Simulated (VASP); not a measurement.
# H on the Cu site in a supercell of Cu2O (Cuprite), part 2 of 3

How easily does H on the Cu site form in Cu2O (Cuprite)? The host is relaxed first, then a supercell is run with and without the defect. The start is a cell from a database of measured crystal structures.

VASP 6.6.1, plane waves and PAW; the level of theory is named at each step.

So far. Step 7 (Relaxing the atoms): The run ended after 4 ionic steps, 0.022 eV below its first step, once the forces on the free atoms met EDIFFG = -0.03. Step 7 (Relaxing the atoms): Energy at zero smearing: -9.86164 eV.

The database entry behind the starting cell differs from later determinations by our own check (0.1 to 0.3 % short, probably kX units), so it need not match the best structure at ambient conditions.

## (9) Going on with the relaxation, charge 0

The relaxation goes on from where it stopped.

Contents of INCAR:

```
SYSTEM = Cu15HO8
PREC = Normal
ENCUT = 400
EDIFF = 1E-05
NELM = 120
ISMEAR = 0
SIGMA = 0.05
LREAL = Auto
ALGO = Fast
GGA = PE
NBANDS = 132
LORBIT = 11
LWAVE = True
LCHARG = .TRUE.
NCORE = 4
IBRION = 1
NSW = 50
ISIF = 2
EDIFFG = -0.03
POTIM = 0.3
MAXMIX = 40
ISYM = 0
```

Contents of POSCAR:

```
Cu15HO8
1.0
   -4.3088677702      4.3088677702      4.3088677702
    4.3088677702     -4.3088677702      4.3088677702
    4.3088677702      4.3088677702     -4.3088677702
H Cu O
1 15 8
Direct
    0.5009464060      0.8015447042      0.5007004495
    0.9994595327      0.2492610514      0.5005705487
    0.0024082024      0.7506461023      0.0020866968
    0.5008922992      0.2493273701      0.9992992023
    0.5008158866      0.5259769329      0.7373827479
    0.0247212332      0.0125671741      0.7648180449
    0.9771092688      0.4888492400      0.2412628806
    0.5009753187      0.9616983512      0.2501719836
    0.7377872942      0.5260430392      0.5007431058
    0.2502373636      0.9615419228      0.5005976465
    0.2414167820      0.4887862565      0.9768260626
    0.7653401713      0.0126630301      0.0245232232
    0.2640869049      0.2889820876      0.2637227979
    0.7601427553      0.7482668616      0.2361102536
    0.7515267832      0.2122071983      0.7513891139
    0.2366534482      0.7483996290      0.7601676952
    0.5009680165      0.5620281644      0.5009231069
    0.0114411360      0.9981508355      0.5005121108
    0.9901288418      0.4874516701      0.9899525411
    0.5010763316      0.9981884552      0.0114225098
    0.0204871011      0.0172060311      0.0200766177
    0.5008092850      0.4975320836      0.9809542596
    0.5011374791      0.9379278449      0.5010535758
    0.9815105385      0.4978884339      0.5008161053
```

Contents of KPOINTS:

```
Automatic mesh
0
Gamma
2 2 2
0 0 0
```

PAW data sets: H, Cu and O (PBE family, release 64).

Command:

```bash
$ mpirun -np 4 vasp_std
```

The job ended after 2.4 min (4 MPI ranks of AMD EPYC 7R43, shared host; peak memory 0.59 GiB; 9.4 min of CPU time).

No atom moved by 0.005 Å in the relaxation.

This step gave:

| Item | Value |
| --- | --- |
| electronic cycles | 27 |
| electrons | 214 |
| free energy (TOTEN) | -109.2105 eV |
| Fermi energy | 4.092 eV |

Valence density in the bc plane at fractional x = 0.500, through the centre, with atoms of H and Cu and O within 0.45 Å of it. It is the smooth field of the valence electrons, not physical close to the nuclei.

Values in e/Å³, 11 rows by 16 columns, each cell a mean:
```
 2  1  1  6  6  1  1  4  4  1  0  0  0  0  1  3
 0  0  0  0  0  0  0  1  1  1  0  0  0  0  0  0
 0  0  0  0  0  0  0  3 12  7  1  0  0  0  0  0
 0  0  0  0  0  0  0  3  6  2  0  0  0  0  0  0
 1  0  0  0  0  0  0  0  2  3  1  0  0  0  1  3
 2  0  0  0  0  0  0  1  5  6  2  0  1  2  5  6
 1  0  0  0  0  0  0  1  1  1  0  0  0  1  1  1
 5  1  0  0  0  0  0  0  0  0  0  0  0  0  2  7
 4  0  0  0  0  0  0  0  0  0  0  0  0  1  5 11
 1  1  0  0  1  1  0  0  0  0  0  0  0  0  1  1
 6  2  1  6 11  3  1  3  4  2  0  0  0  0  1  4
```
Columns run along b (7.5 Å), rows up along c (7.5 Å). Atoms in or near the plane, at fractional coordinates: H at (0.80, 0.50), Cu at (0.25, 0.00), Cu at (0.53, 0.74), Cu at (0.96, 0.25), O at (0.56, 0.50), O at (0.00, 0.01), O at (0.50, 0.98), O at (0.94, 0.50).

The run ended after 4 ionic steps, 0.000 eV below its first step, once the forces on the free atoms met EDIFFG = -0.03.

The 2 first neighbours (O) lie 1.87 Å from the site in the perfect crystal and 1.40 Å on average from the atom on it after the relaxation (-24.8 %, spread from 1.02 to 1.79 Å).

## (10) The defect cell, charge 1, spin collinear

This step: PBE, spin-polarised, with small moments to start from; plane waves and PAW (H, Cu, O) (VASP 6.6.1).

This cell carries charge +1, set by NELECT and balanced by a uniform background.

Contents of INCAR:

```
SYSTEM = Cu15HO8
PREC = Normal
ENCUT = 400
EDIFF = 1E-05
NELM = 120
ISMEAR = 0
SIGMA = 0.05
LREAL = Auto
ALGO = Fast
GGA = PE
NELECT = 213
NBANDS = 144
ISPIN = 2
MAGMOM = 0.6 0 0 0 0 0 0 0 0 0 0.6 0 0 0 0 0 0.6 0 0 0 0 0 0.6 0
LMAXMIX = 4
LORBIT = 11
LWAVE = True
LCHARG = .FALSE.
NCORE = 4
IBRION = 2
NSW = 50
ISIF = 2
EDIFFG = -0.03
POTIM = 0.4
MAXMIX = 40
ISYM = 0
```

Contents of POSCAR:

```
Cu15HO8
1.0
   -4.3088677702      4.3088677702      4.3088677702
    4.3088677702     -4.3088677702      4.3088677702
    4.3088677702      4.3088677702     -4.3088677702
H Cu O
1 15 8
Direct
    0.5040105300      0.7523533600      0.5040632600
    0.0000000000      0.2500000000      0.5000000000
    0.0000000000      0.7500000000      0.0000000000
    0.5000000000      0.2500000000      0.0000000000
    0.4977545300      0.4957579100      0.7468691400
    0.0000000000      0.0000000000      0.7500000000
    0.9991330100      0.4973063700      0.2463826900
    0.5080094900      0.0025451700      0.2535454600
    0.7428155700      0.4899535000      0.4839859000
    0.2515002700      0.9992868100      0.4992740100
    0.2448143300      0.5060580900      0.0035014500
    0.7500000000      0.0000000000      0.0000000000
    0.2448457100      0.2487936200      0.2424733800
    0.7433489100      0.7480010600      0.2461068500
    0.7500000000      0.2500000000      0.7500000000
    0.2483613800      0.7485699000      0.7504562800
    0.5042192600      0.5031838900      0.5051692800
    0.0000000000      0.0000000000      0.5000000000
    0.0000000000      0.5000000000      0.0000000000
    0.5000000000      0.0000000000      0.0000000000
    0.0000000000      0.0000000000      0.0000000000
    0.5000000000      0.5000000000      0.0000000000
    0.4969042900      0.9950800900      0.5034638700
    0.0000000000      0.5000000000      0.5000000000
```

KPOINTS is that of step 9.

Command:

```bash
$ mpirun -np 4 vasp_std
```

It took 51 min on 4 MPI ranks; peak memory 0.77 GiB.

The run was stopped at its time limit, so it gives no result of its own.

## (11) The defect cell, charge -1, spin collinear

This cell carries charge -1, set by NELECT and balanced by a uniform background.

Changes to INCAR since step 10:

```diff
@@ -10,4 +10,4 @@
 GGA = PE
-NELECT = 213
-NBANDS = 144
+NELECT = 215
+NBANDS = 145
 ISPIN = 2
```

POSCAR is that of step 10.

KPOINTS is that of step 10.

Command:

```bash
$ mpirun -np 4 vasp_std
```

Run time: 50 min. Hardware: 4 MPI ranks; peak memory 0.79 GiB.

The run was stopped at its time limit, so it gives no result of its own.

## (12) Relaxing the defect, charge 2

This step: PBE, no spin polarisation; plane waves and PAW (H, Cu, O) (VASP 6.6.1).

This cell carries charge +2, set by NELECT and balanced by a uniform background.

Changes to INCAR since step 11:

```diff
@@ -10,7 +10,4 @@
 GGA = PE
-NELECT = 215
-NBANDS = 145
-ISPIN = 2
-MAGMOM = 0.6 0 0 0 0 0 0 0 0 0 0.6 0 0 0 0 0 0.6 0 0 0 0 0 0.6 0
-LMAXMIX = 4
+NELECT = 212
+NBANDS = 131
 LORBIT = 11
```

POSCAR is that of step 11.

KPOINTS is that of step 11.

Command:

```bash
$ mpirun -np 4 vasp_std
```

The job ended after 30 min (4 MPI ranks; peak memory 0.65 GiB).

The steps of the relaxation (22 of 50):

```csv
step,energy less that of the first step (eV),largest force (eV/Å)
1,0.0000,1.6572
3,-0.2998,1.4910
6,8.8304,51.8157
8,-1.3625,1.0970
10,-1.5312,1.9897
13,-2.2208,1.2524
15,-2.2743,1.3666
17,-2.3738,0.4169
20,-2.3886,0.1759
22,-2.3919,0.3396
24,-2.3998,0.1473
27,-2.4046,0.1405
29,-2.4083,0.2635
31,-2.4124,0.1233
34,-2.4166,0.3711
36,-2.4206,0.1084
38,-2.4218,0.0987
41,-2.4257,0.1330
43,-2.4289,0.1540
45,-2.4303,0.0690
48,-2.4313,0.0725
50,-2.4326,0.1229
```

The atoms that moved most (Å):

```csv
atom,dx,dy,dz,length
H1,0.284,-0.325,0.285,0.517
O17,0.162,-0.212,0.171,0.317
O23,-0.215,0.175,-0.152,0.316
Cu15,-0.121,0.142,-0.122,0.223
Cu8,-0.141,0.077,-0.151,0.220
Cu9,0.204,-0.071,0.038,0.219
Cu10,-0.106,0.109,-0.156,0.218
Cu5,0.057,-0.124,0.139,0.195
```

Final coordinates:

```xyz
24
Lattice="-4.3089 4.3089 4.3089 4.3089 -4.3089 4.3089 4.3089 4.3089 -4.3089" Properties=species:S:1:pos:R:3 pbc="T T T"
H     3.5257    0.7769    3.5265
Cu    3.2279    1.0752   -1.1024
Cu    3.2253   -3.2091    3.2268
Cu   -1.1019    1.0785    3.2277
Cu    3.2666    3.1023    1.2021
Cu    3.2265    3.3207   -3.1826
Cu   -1.0812    3.1792    5.2907
Cu   -1.2264    3.3475    0.9565
Cu    1.1996    3.1036    3.2640
Cu    5.2678   -0.9619    3.0820
Cu    0.9838   -1.1298    3.2310
Cu   -3.1833    3.3182    3.2284
Cu    1.1971    1.0360    1.1974
Cu    0.9846    1.0732    5.4337
Cu    0.9559    5.5284    0.9549
Cu    5.4343    1.0740    0.9836
O     2.3344    1.9695    2.3350
O     2.1115    2.1909   -2.1560
O     2.1107   -2.1571    2.1117
O    -2.1546    2.1986    2.1107
O     0.0497    0.0836    0.0469
O    -0.0852   -0.0506    4.3571
O     4.1009    0.1981    4.1071
O     4.3518   -0.0522   -0.0899
```

The run used up its steps with a largest force of 0.12 eV/Å at its last finished step, so it is continued.

## (13) Going on with the relaxation, charge 2

This cell carries charge +2, set by NELECT and balanced by a uniform background.

Changes to INCAR since step 12:

```diff
@@ -16,3 +16,3 @@
 NCORE = 4
-IBRION = 2
+IBRION = 1
 NSW = 50
@@ -20,3 +20,3 @@
 EDIFFG = -0.03
-POTIM = 0.4
+POTIM = 0.3
 MAXMIX = 40
```

Contents of POSCAR:

```
Cu15HO8
1.0
   -4.3088677702      4.3088677702      4.3088677702
    4.3088677702     -4.3088677702      4.3088677702
    4.3088677702      4.3088677702     -4.3088677702
H Cu O
1 15 8
Direct
    0.4993625216      0.8183365182      0.4992781914
    0.9968517692      0.2466492654      0.4993345046
    0.0020587743      0.7487041188      0.0018771914
    0.4996906516      0.2466694124      0.9972839616
    0.4994757091      0.5185398120      0.7390386793
    0.0160284581      0.0050991405      0.7597358414
    0.9828504450      0.4884698669      0.2434569903
    0.4994430429      0.9686785269      0.2461321344
    0.7388969835      0.5179528077      0.4993478785
    0.2460180437      0.9689060107      0.4996489534
    0.2438167370      0.4890760346      0.9830506240
    0.7596661413      0.0052317527      0.0156572260
    0.2591588811      0.2778603500      0.2591241885
    0.7550540162      0.7447741882      0.2387845317
    0.7523156291      0.2217288984      0.7524341265
    0.2387569645      0.7447287216      0.7552145611
    0.4994936018      0.5418413376      0.4994214464
    0.0040458911      0.9948325883      0.4992437963
    0.9947332522      0.4899721153      0.9946183759
    0.5000581688      0.9949108915      0.0051105262
    0.0151437312      0.0112099240      0.0154775090
    0.4997199249      0.4957062611      0.9842376776
    0.4995695680      0.9524561189      0.4988573820
    0.9835083737      0.4945551083      0.4989252726
```

KPOINTS is that of step 12.

Command:

```bash
$ mpirun -np 4 vasp_std
```

It took 2.9 min on 4 MPI ranks; peak memory 0.59 GiB; 12 min of CPU time.

The steps of the relaxation:

```csv
step,energy less that of the first step (eV),largest force (eV/Å)
1,0.0000,0.1253
2,-0.0019,0.0489
3,-0.0023,0.0501
4,-0.0025,0.0484
5,-0.0027,0.0197
```

Final coordinates:

```cif
data_structure
_symmetry_space_group_name_H-M 'P 1'
_symmetry_Int_Tables_number 1
_cell_length_a 7.4632
_cell_length_b 7.4632
_cell_length_c 7.4632
_cell_angle_alpha 109.471
_cell_angle_beta 109.471
_cell_angle_gamma 109.471
_cell_volume 320.00
loop_
_atom_site_label
_atom_site_type_symbol
_atom_site_fract_x
_atom_site_fract_y
_atom_site_fract_z
_atom_site_occupancy
H1 H 0.49936 0.81879 0.49924 1
Cu2 Cu 0.99679 0.24638 0.49937 1
Cu3 Cu 0.00212 0.74892 0.00199 1
Cu4 Cu 0.49966 0.24657 0.99714 1
Cu5 Cu 0.49947 0.51795 0.73904 1
Cu6 Cu 0.01583 0.00488 0.76003 1
Cu7 Cu 0.98300 0.48841 0.24357 1
Cu8 Cu 0.49944 0.96885 0.24630 1
Cu9 Cu 0.73885 0.51746 0.49933 1
Cu10 Cu 0.24632 0.96904 0.49956 1
Cu11 Cu 0.24392 0.48890 0.98318 1
Cu12 Cu 0.75999 0.00498 0.01558 1
Cu13 Cu 0.25975 0.27800 0.25973 1
Cu14 Cu 0.75500 0.74454 0.23884 1
Cu15 Cu 0.75239 0.22198 0.75245 1
Cu16 Cu 0.23873 0.74441 0.75505 1
O17 O 0.49930 0.54198 0.49925 1
O18 O 0.00425 0.99511 0.49942 1
O19 O 0.99458 0.49006 0.99448 1
O20 O 0.49945 0.99507 0.00437 1
O21 O 0.01479 0.01075 0.01477 1
O22 O 0.49954 0.49555 0.98400 1
O23 O 0.49929 0.95296 0.49930 1
O24 O 0.98388 0.49535 0.49932 1
```

Numbers from this step:

```
electronic cycles       : 36
electrons               : 212
free energy (TOTEN)     : -116.6376 eV
energy at zero smearing : -116.6272 eV
Fermi energy            : 3.533 eV
```

The run ended after 5 ionic steps, 0.003 eV below its first step, once the forces on the free atoms met EDIFFG = -0.03.

H left its start by 0.52 Å, and its nearest neighbours now lie at 1.00, 2.07 and 2.50 Å.

Levels at the Fermi energy are partly filled: the carrier is shared among close levels or spread over a band.

## (14) The defect cell, charge -2

This cell carries charge -2, set by NELECT and balanced by a uniform background.

Contents of INCAR:

```
SYSTEM = Cu15HO8
PREC = Normal
ENCUT = 400
EDIFF = 1E-05
NELM = 120
ISMEAR = 0
SIGMA = 0.05
LREAL = Auto
ALGO = Fast
GGA = PE
NELECT = 216
NBANDS = 133
LORBIT = 11
LWAVE = True
LCHARG = .FALSE.
NCORE = 4
IBRION = 2
NSW = 50
ISIF = 2
EDIFFG = -0.03
POTIM = 0.4
MAXMIX = 40
ISYM = 0
```

Contents of POSCAR:

```
Cu15HO8
1.0
   -4.3088677702      4.3088677702      4.3088677702
    4.3088677702     -4.3088677702      4.3088677702
    4.3088677702      4.3088677702     -4.3088677702
H Cu O
1 15 8
Direct
    0.4967422600      0.7492201800      0.4988383400
    0.0000000000      0.2500000000      0.5000000000
    0.0000000000      0.7500000000      0.0000000000
    0.5000000000      0.2500000000      0.0000000000
    0.4988261800      0.5004391000      0.7460976800
    0.0000000000      0.0000000000      0.7500000000
    0.9998231200      0.5033708100      0.2473353300
    0.5025798200      0.0020836300      0.2518053700
    0.7598861800      0.5036411400      0.4992077600
    0.2387409800      0.9890576600      0.4882758500
    0.2542020000      0.5066832000      0.0033773600
    0.7500000000      0.0000000000      0.0000000000
    0.2490905200      0.2454762700      0.2524323100
    0.7571168100      0.7548025200      0.2493771500
    0.7500000000      0.2500000000      0.7500000000
    0.2537922100      0.7579845300      0.7525561200
    0.5075311800      0.4970839300      0.4974099700
    0.0000000000      0.0000000000      0.5000000000
    0.0000000000      0.5000000000      0.0000000000
    0.5000000000      0.0000000000      0.0000000000
    0.0000000000      0.0000000000      0.0000000000
    0.5000000000      0.5000000000      0.0000000000
    0.4957000100      0.9988470100      0.4862014100
    0.0000000000      0.5000000000      0.5000000000
```

KPOINTS is that of step 13.

Command:

```bash
$ mpirun -np 4 vasp_std
```

The job ended after 27 min (4 MPI ranks; peak memory 0.64 GiB).

The steps of the relaxation (22 of 50):

```csv
step,energy less that of the first step (eV),largest force (eV/Å)
1,0.0000,1.5859
3,-0.1654,0.5612
6,-0.2520,0.5730
8,-0.3515,1.6755
10,-0.3806,1.7803
13,-0.7793,2.8764
15,-0.8146,3.0147
17,-0.9110,3.0642
20,-1.3321,1.8405
22,-1.6540,0.9780
24,-1.6947,0.9105
27,-1.8110,0.6846
29,-1.8498,0.6549
31,-1.8926,0.3855
34,-1.9645,0.2346
36,-1.9903,0.2609
38,-2.0321,0.1956
41,-2.0512,0.4208
43,-2.0594,0.1837
45,-2.0602,0.2479
48,-2.0783,0.1121
50,-2.0827,0.2988
```

The atoms that moved most (Å):

```csv
atom,dx,dy,dz,length
O23,-0.379,0.486,-0.451,0.764
Cu10,0.041,0.036,0.428,0.432
Cu8,0.409,-0.047,0.038,0.413
Cu15,-0.009,-0.394,0.037,0.396
O17,0.260,-0.241,0.166,0.391
Cu11,-0.155,-0.086,-0.065,0.189
Cu9,0.091,-0.085,-0.138,0.186
Cu6,-0.045,0.119,0.104,0.164
```

Final coordinates:

```cif
data_structure
_symmetry_space_group_name_H-M 'P 1'
_symmetry_Int_Tables_number 1
_cell_length_a 7.4632
_cell_length_b 7.4632
_cell_length_c 7.4632
_cell_angle_alpha 109.471
_cell_angle_beta 109.471
_cell_angle_gamma 109.471
_cell_volume 320.00
loop_
_atom_site_label
_atom_site_type_symbol
_atom_site_fract_x
_atom_site_fract_y
_atom_site_fract_z
_atom_site_occupancy
H1 H 0.49903 0.76660 0.49918 1
Cu2 Cu 0.99423 0.24424 0.49947 1
Cu3 Cu 0.00551 0.74851 0.00363 1
Cu4 Cu 0.50065 0.24396 0.99589 1
Cu5 Cu 0.50086 0.49872 0.73426 1
Cu6 Cu 0.02584 0.00679 0.75860 1
Cu7 Cu 0.97694 0.48106 0.23329 1
Cu8 Cu 0.50153 0.05395 0.29380 1
Cu9 Cu 0.73391 0.49808 0.49981 1
Cu10 Cu 0.29261 0.04347 0.49720 1
Cu11 Cu 0.23667 0.48115 0.97532 1
Cu12 Cu 0.76102 0.00554 0.02346 1
Cu13 Cu 0.26582 0.26485 0.26481 1
Cu14 Cu 0.76547 0.74595 0.23831 1
Cu15 Cu 0.70856 0.25325 0.70331 1
Cu16 Cu 0.24139 0.74679 0.76361 1
O17 O 0.49886 0.54655 0.49964 1
O18 O 0.01345 0.99546 0.49831 1
O19 O 0.98795 0.48200 0.98493 1
O20 O 0.50144 0.99532 0.01174 1
O21 O 0.00804 0.00582 0.00560 1
O22 O 0.50075 0.49802 0.99169 1
O23 O 0.49978 0.90249 0.49864 1
O24 O 0.99373 0.50010 0.49840 1
```

The run used up its steps with a largest force of 0.30 eV/Å at its last finished step, so it is continued.

(Part 2 of 3 ends here.)

[Lines on the potential files, build, host, timing and source positions are cut from VASP's logs without a mark.]

[Logs are printed without paths, hosts, clocks, repeated set-up lines and the standing remarks that a program may print on its own settings, such as how far it seeks lower states.]

[Hosts, paths, dates, database ids (printed as entryN), source tags and the programs' standing remarks are cut or masked in the printed files.]

[In band tables of VASP the shares of atoms and orbitals are scaled to a sum of 1 inside the atoms' spheres.]

[Runs that stopped without an error message from VASP are left out.]
